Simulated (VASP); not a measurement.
# CaC2 (R-3m) in VASP: a series of runs, part 2 of 2

VASP 6.6.1. Earlier steps stand in the parts before.

### 3 Single point, r2SCAN (uniaxial strain along c: +1.5 %)

The input, POSCAR:

```
CaC2
1.0
    3.8469824798      0.0000000000      0.0000000000
   -1.9234912399      3.3315845554      0.0000000000
    0.0000000000      0.0000000000     11.9586268852
Ca C
3 6
Direct
    0.0000000000      0.0000000000      0.0000000000
    0.6666666667      0.3333333333      0.3333333333
    0.3333333333      0.6666666667      0.6666666667
    0.6666666667      0.3333333333      0.8861923461
    0.6666666667      0.3333333333      0.7804743206
    0.3333333333      0.6666666667      0.2195256794
    0.3333333333      0.6666666667      0.1138076539
    0.0000000000      0.0000000000      0.5528590128
    0.0000000000      0.0000000000      0.4471409872
```

The input, INCAR.step1:

```
SYSTEM = CaC2
PREC = Accurate
ENCUT = 660
ISMEAR = 0
SIGMA = 0.02
LREAL = .False.
LASPH = .True.
NELM = 120
NBANDS = 37
GGA = PE
ALGO = Normal
EDIFF = 1E-5
LWAVE = .True.
LCHARG = .False.
GGA_COMPAT = .False.
```

The input, INCAR.step2:

```
SYSTEM = CaC2
PREC = Accurate
ENCUT = 660
EDIFF = 1E-6
ISMEAR = 0
SIGMA = 0.02
LREAL = .False.
LASPH = .True.
NELM = 120
ALGO = Normal
ISIF = 2
LWAVE = .False.
LCHARG = .True.
METAGGA = R2SCAN
LMIXTAU = .True.
LELF = .True.
LVHAR = .True.
NBANDS = 37
ISTART = 1
GGA_COMPAT = .False.
```

The input, KPOINTS:

```
regular mesh
0
Gamma
  9 9 2
  0 0 0
```

Potentials or basis: VASP PAW PBE potentials, release 64 (Ca_sv, C).

Started as:

```bash
$ cat potpaw_PBE.64/Ca_sv/POTCAR potpaw_PBE.64/C/POTCAR > POTCAR
$ cp INCAR.step1 INCAR
$ mpirun -np 1 vasp_std > vasp.out
$ cp INCAR.step2 INCAR
$ mpirun -np 1 vasp_std > vasp.out
```

OUTCAR:

```text
SYSTEM = CaC2
   PREC = Accurate
   ENCUT = 660
   EDIFF = 1E-6
   ISMEAR = 0
   LREAL = .False.
   LASPH = .True.
   NELM = 120
   ISIF = 2
   METAGGA = R2SCAN
   ISTART = 1

 ion  position               nearest neighbor table
   1  0.000  0.000  0.000-   4 2.60   7 2.60   7 2.60   4 2.60   4 2.60   7 2.60
   2  0.667  0.333  0.333-   6 2.60   6 2.60   9 2.60   9 2.60   9 2.60   6 2.60
   3  0.333  0.667  0.667-   5 2.60   5 2.60   8 2.60   8 2.60   8 2.60   5 2.60
   4  0.667  0.333  0.886-   5 1.26   1 2.60   1 2.60   1 2.60
   5  0.667  0.333  0.780-   4 1.26   3 2.60   3 2.60   3 2.60
   6  0.333  0.667  0.220-   7 1.26   2 2.60   2 2.60   2 2.60
   7  0.333  0.667  0.114-   6 1.26   1 2.60   1 2.60   1 2.60
   8  0.000  0.000  0.553-   9 1.26   3 2.60   3 2.60   3 2.60
   9  0.000  0.000  0.447-   8 1.26   2 2.60   2 2.60   2 2.60

  LATTYP: Found a hexagonal cell.
 ALAT       =     3.8469824798
 C/A-ratio  =     3.1085732644

  Lattice vectors:

 A1 = (   3.8469824798,   0.0000000000,   0.0000000000)
 A2 = (  -1.9234912399,   3.3315845554,   0.0000000000)
 A3 = (   0.0000000000,   0.0000000000,  11.9586268852)

Analysis of symmetry for initial positions (statically):
=====================================================================
 Subroutine PRICEL returns following result:

  LATTYP: Found a trigonal (rhomboedric) cell.
 ALAT       =     4.5632174268
 COS(alpha) =     0.6446403640

  Lattice vectors:

 A1 = (   0.0000000002,  -2.2210563704,   3.9862089613)
 A2 = (   1.9234912395,   1.1105281854,   3.9862089625)
 A3 = (  -1.9234912397,   1.1105281850,   3.9862089613)

   3 primitive cells build up your supercell.

 Routine SETGRP: Setting up the symmetry group for a
 hexagonal supercell.

 Subroutine GETGRP returns: Found 12 space group operations
 (whereof 12 operations were pure point group operations)
 out of a pool of 24 trial point group operations.

The static configuration has the point symmetry D_3d.

Analysis of symmetry for dynamics (positions and initial velocities):
=====================================================================
 Subroutine PRICEL returns following result:

  LATTYP: Found a trigonal (rhomboedric) cell.
 ALAT       =     4.5632174268
 COS(alpha) =     0.6446403640

  Lattice vectors:

 A1 = (   0.0000000002,  -2.2210563704,   3.9862089613)
 A2 = (   1.9234912395,   1.1105281854,   3.9862089625)
 A3 = (  -1.9234912397,   1.1105281850,   3.9862089613)

   3 primitive cells build up your supercell.

 Routine SETGRP: Setting up the symmetry group for a
 hexagonal supercell.

 Subroutine GETGRP returns: Found 12 space group operations
 (whereof 12 operations were pure point group operations)
 out of a pool of 24 trial point group operations.

The dynamic configuration has the point symmetry D_3d.

 Subroutine INISYM returns: Found 12 space group operations
 (whereof 12 operations are pure point group operations),
 and found     3 'primitive' translations

----------------------------------------------------------------------------------------
[... 51 lines left out ...]
            Coordinates               Weight
  0.000000  0.000000  0.000000      1.000000
  0.111111 -0.000000  0.000000      6.000000
  0.222222 -0.000000  0.000000      6.000000
  0.333333 -0.000000  0.000000      6.000000
  0.444444 -0.000000  0.000000      6.000000
  0.111111  0.111111  0.000000      6.000000
[... 16 lines left out ...]
  0.333333  0.222222  0.500000     12.000000
  0.333333  0.333333  0.500000      2.000000
   k-points           NKPTS =     24   k-points in BZ     NKDIM =     24   number of bands    NBANDS=     37
   number of dos      NEDOS =    301   number of ions     NIONS =      9
   total plane-waves  NPLWV = 102400
   dimension x,y,z NGX =    32 NGY =   32 NGZ =  100
   dimension x,y,z NGXF=    64 NGYF=   64 NGZF=  200
   ions per type =               3   6
   NGX,Y,Z   is equivalent  to a cutoff of  13.83, 13.83, 13.90 a.u.
   NGXF,Y,Z  is equivalent  to a cutoff of  27.66, 27.66, 27.80 a.u.
 SYSTEM =  CaC2
   PREC   = accura    normal or accurate (medium, high low for compatibility)
   ISTART =      1    job   : 0-new  1-cont  2-samecut
   ICHARG =      0    charge: 1-file 2-atom 10-const
   ISPIN  =      1    spin polarized calculation?
   LNONCOLLINEAR =      F non collinear calculations
   LSORBIT =      F    spin-orbit coupling
   LASPH  =      T    aspherical Exc in radial PAW
   ENCUT  =  660.0 eV  48.51 Ry    6.96 a.u.   8.06  8.06 25.05*2*pi/ulx,y,z
   NELM   =    120;   NELMIN=  2; NELMDL=  0     # of ELM steps
   EDIFF  = 0.1E-05   stopping-criterion for ELM
   LREAL  =      F    real-space projection
   EDIFFG = 0.1E-04   stopping-criterion for IOM
   NSW    =      0    number of steps for IOM
   IBRION =     -1    ionic relax: 0-MD 1-quasi-New 2-CG
   NFREE  =      0    steps in history (QN), initial steepest desc. (CG)
   ISIF   =      2    stress and relaxation
   ISYM   =      2    0-nonsym 1-usesym 2-fastsym
   POTIM  = 0.5000    time-step for ionic-motion
   TEBEG  =    0.0;   TEEND  =   0.0 temperature during run
   PSTRESS=    0.0 pullay stress
   NELECT =      54.0000    total number of electrons
   NUPDOWN=      -1.0000    fix difference up-down
   EMIN   =  10.00;   EMAX   =-10.00  energy-range for DOS
   EFERMI =   0.00;   METHOD = LEGACY
   ISMEAR =     0;   SIGMA  =   0.02  broadening in eV -4-tet -1-fermi 0-gaus
   EFERMI_NEDOS =   21; number of points for ismear=-14 and -15
   IALGO  =     38    algorithm
   IMIX   =      4    mixing-type and parameters
     AMIX     =   0.40;   BMIX     =  1.00
     AMIX_MAG =   1.60;   BMIX_MAG =  1.00
  volume/ion in A,a.u.               =      17.03       114.92
  Fermi-wavevector in a.u.,A,eV,Ry     =   1.156259  2.185014 18.190118  1.336936
  Thomas-Fermi vector in A             =   2.292881
   LORBIT       =      0    0 simple, 1 ext, 2 COOP (PROOUT), +10 PAW based schemes
   METAGGA = R2SCAN    functional components
   LHFCALC =     F    Hartree Fock is set to
   AEXX    =    0.0000 exact exchange contribution
   IVDW    =     0    specifies the selected vdW correction
   LEPSILON=     F    determine dielectric tensor
   LRPA    =     F    only Hartree local field effects (RPA)
 non-spin polarized calculation
 Gauss-broadening in eV      SIGMA  =   0.02
  energy-cutoff  :      660.00
  volume of cell :      153.27
 maximum number of plane-waves:      5922
   NGX = 17   NGY = 17   NGZ = 51

 number of electron      54.0000002 magnetization

 Free energy of the ion-electron system (eV)
  ---------------------------------------------------
  ext. energy  EPLUGINS =         0.00000000
  ---------------------------------------------------
  free energy    TOTEN  =       -81.52888151 eV

  energy without entropy =      -81.52888151  energy(sigma->0) =      -81.52888151

 E-fermi :   0.9325     XC(G=0):  -9.5798

 val. band max:        0.7579343097   @ k =   0.0000   0.0000   0.5000
 cond. band min:       3.8853774109   @ k =   0.4444  -0.0000   0.0000
 fundamental gap:      3.1274431012
 Fermi energy:         0.9324629672

 k-point     1 :       0.0000    0.0000    0.0000
  band No.  band energies     occupation
      1     -39.7713      2.00000
      2     -39.7700      2.00000
      3     -39.7700      2.00000
      4     -20.0045      2.00000
      5     -20.0044      2.00000
      6     -19.9581      2.00000
[... 949 lines left out ...]
     36       7.4151      0.00000
     37       7.8854      0.00000

------------------------ aborting loop because EDIFF is reached ----------------------------------------

  FORCE on cell =-STRESS in cart. coord.  units (eV):
  Direction    XX          YY          ZZ          XY          YZ          ZX
  --------------------------------------------------------------------------------------
  -------------------------------------------------------------------------------------
  Total        0.4321598      0.4321598     -5.8851503     -0.0000000      0.0000000     -0.0000000
  in kB        4.5175457      4.5175457    -61.5199224     -0.0000000      0.0000000     -0.0000000
  external PRESSURE =     -17.4949436 kB  Pullay stress =       0.0000000 kB

 VOLUME and BASIS-vectors are now :
 -----------------------------------------------------------------------------
  energy-cutoff  :      660.00
  volume of cell :      153.27
      direct lattice vectors                 reciprocal lattice vectors
     3.846982480  0.000000000  0.000000000     0.259943996  0.150078736  0.000000000
    -1.923491240  3.331584555  0.000000000     0.000000000  0.300157473  0.000000000
     0.000000000  0.000000000 11.958626885     0.000000000  0.000000000  0.083621641

 POSITION                                       TOTAL-FORCE (eV/Angst)
 -----------------------------------------------------------------------------------
      0.00000      0.00000      0.00000        -0.000000      0.000000      0.000000
      1.92349      1.11053      3.98621        -0.000000      0.000000      0.000000
     -0.00000      2.22106      7.97242        -0.000000     -0.000000      0.000000
      1.92349      1.11053     10.59764         0.000000     -0.000000     -1.314636
      1.92349      1.11053      9.33340        -0.000000      0.000000      1.314636
     -0.00000      2.22106      2.62523         0.000000     -0.000000     -1.314636
     -0.00000      2.22106      1.36098         0.000000     -0.000000      1.314636
      0.00000      0.00000      6.61143         0.000000      0.000000     -1.314636
      0.00000      0.00000      5.34719        -0.000000      0.000000      1.314636
 -----------------------------------------------------------------------------------
    total drift:                               -0.000000      0.000000      0.000000

  FREE ENERGIE OF THE ION-ELECTRON SYSTEM (eV)
  ---------------------------------------------------
  free  energy   TOTEN  =       -81.5288815067 eV

  energy  without entropy=      -81.5288815067  energy(sigma->0) =      -81.52888151
```

Wall time 23 min (1 thread of Oxide Virtual Turin-like, shared host); peak memory 0.4 GiB.

Results:

```
Free energy            : -81.5289 eV
Pressure               : -1.7 GPa
Largest force          : 1.315 eV/Å
Band gap on the k mesh : 3.13 eV
```

Forces on the atoms (eV/Å):
```
Ca   0.000  0.000  0.000
Ca   0.000  0.000  0.000
Ca   0.000  0.000  0.000
C    0.000  0.000 -1.315
C    0.000  0.000  1.315
C    0.000  0.000 -1.315
C    0.000  0.000  1.315
C    0.000  0.000 -1.315
C    0.000  0.000  1.315
```

Caveat: the cell differs from its parent crystal (uniaxial strain along c: +1.5 %); the stress differs along the axes, from -6 to 0 GPa; the PAW data sets were made with another functional, which shifts forces and pressure a little. A k mesh can miss the band edges.
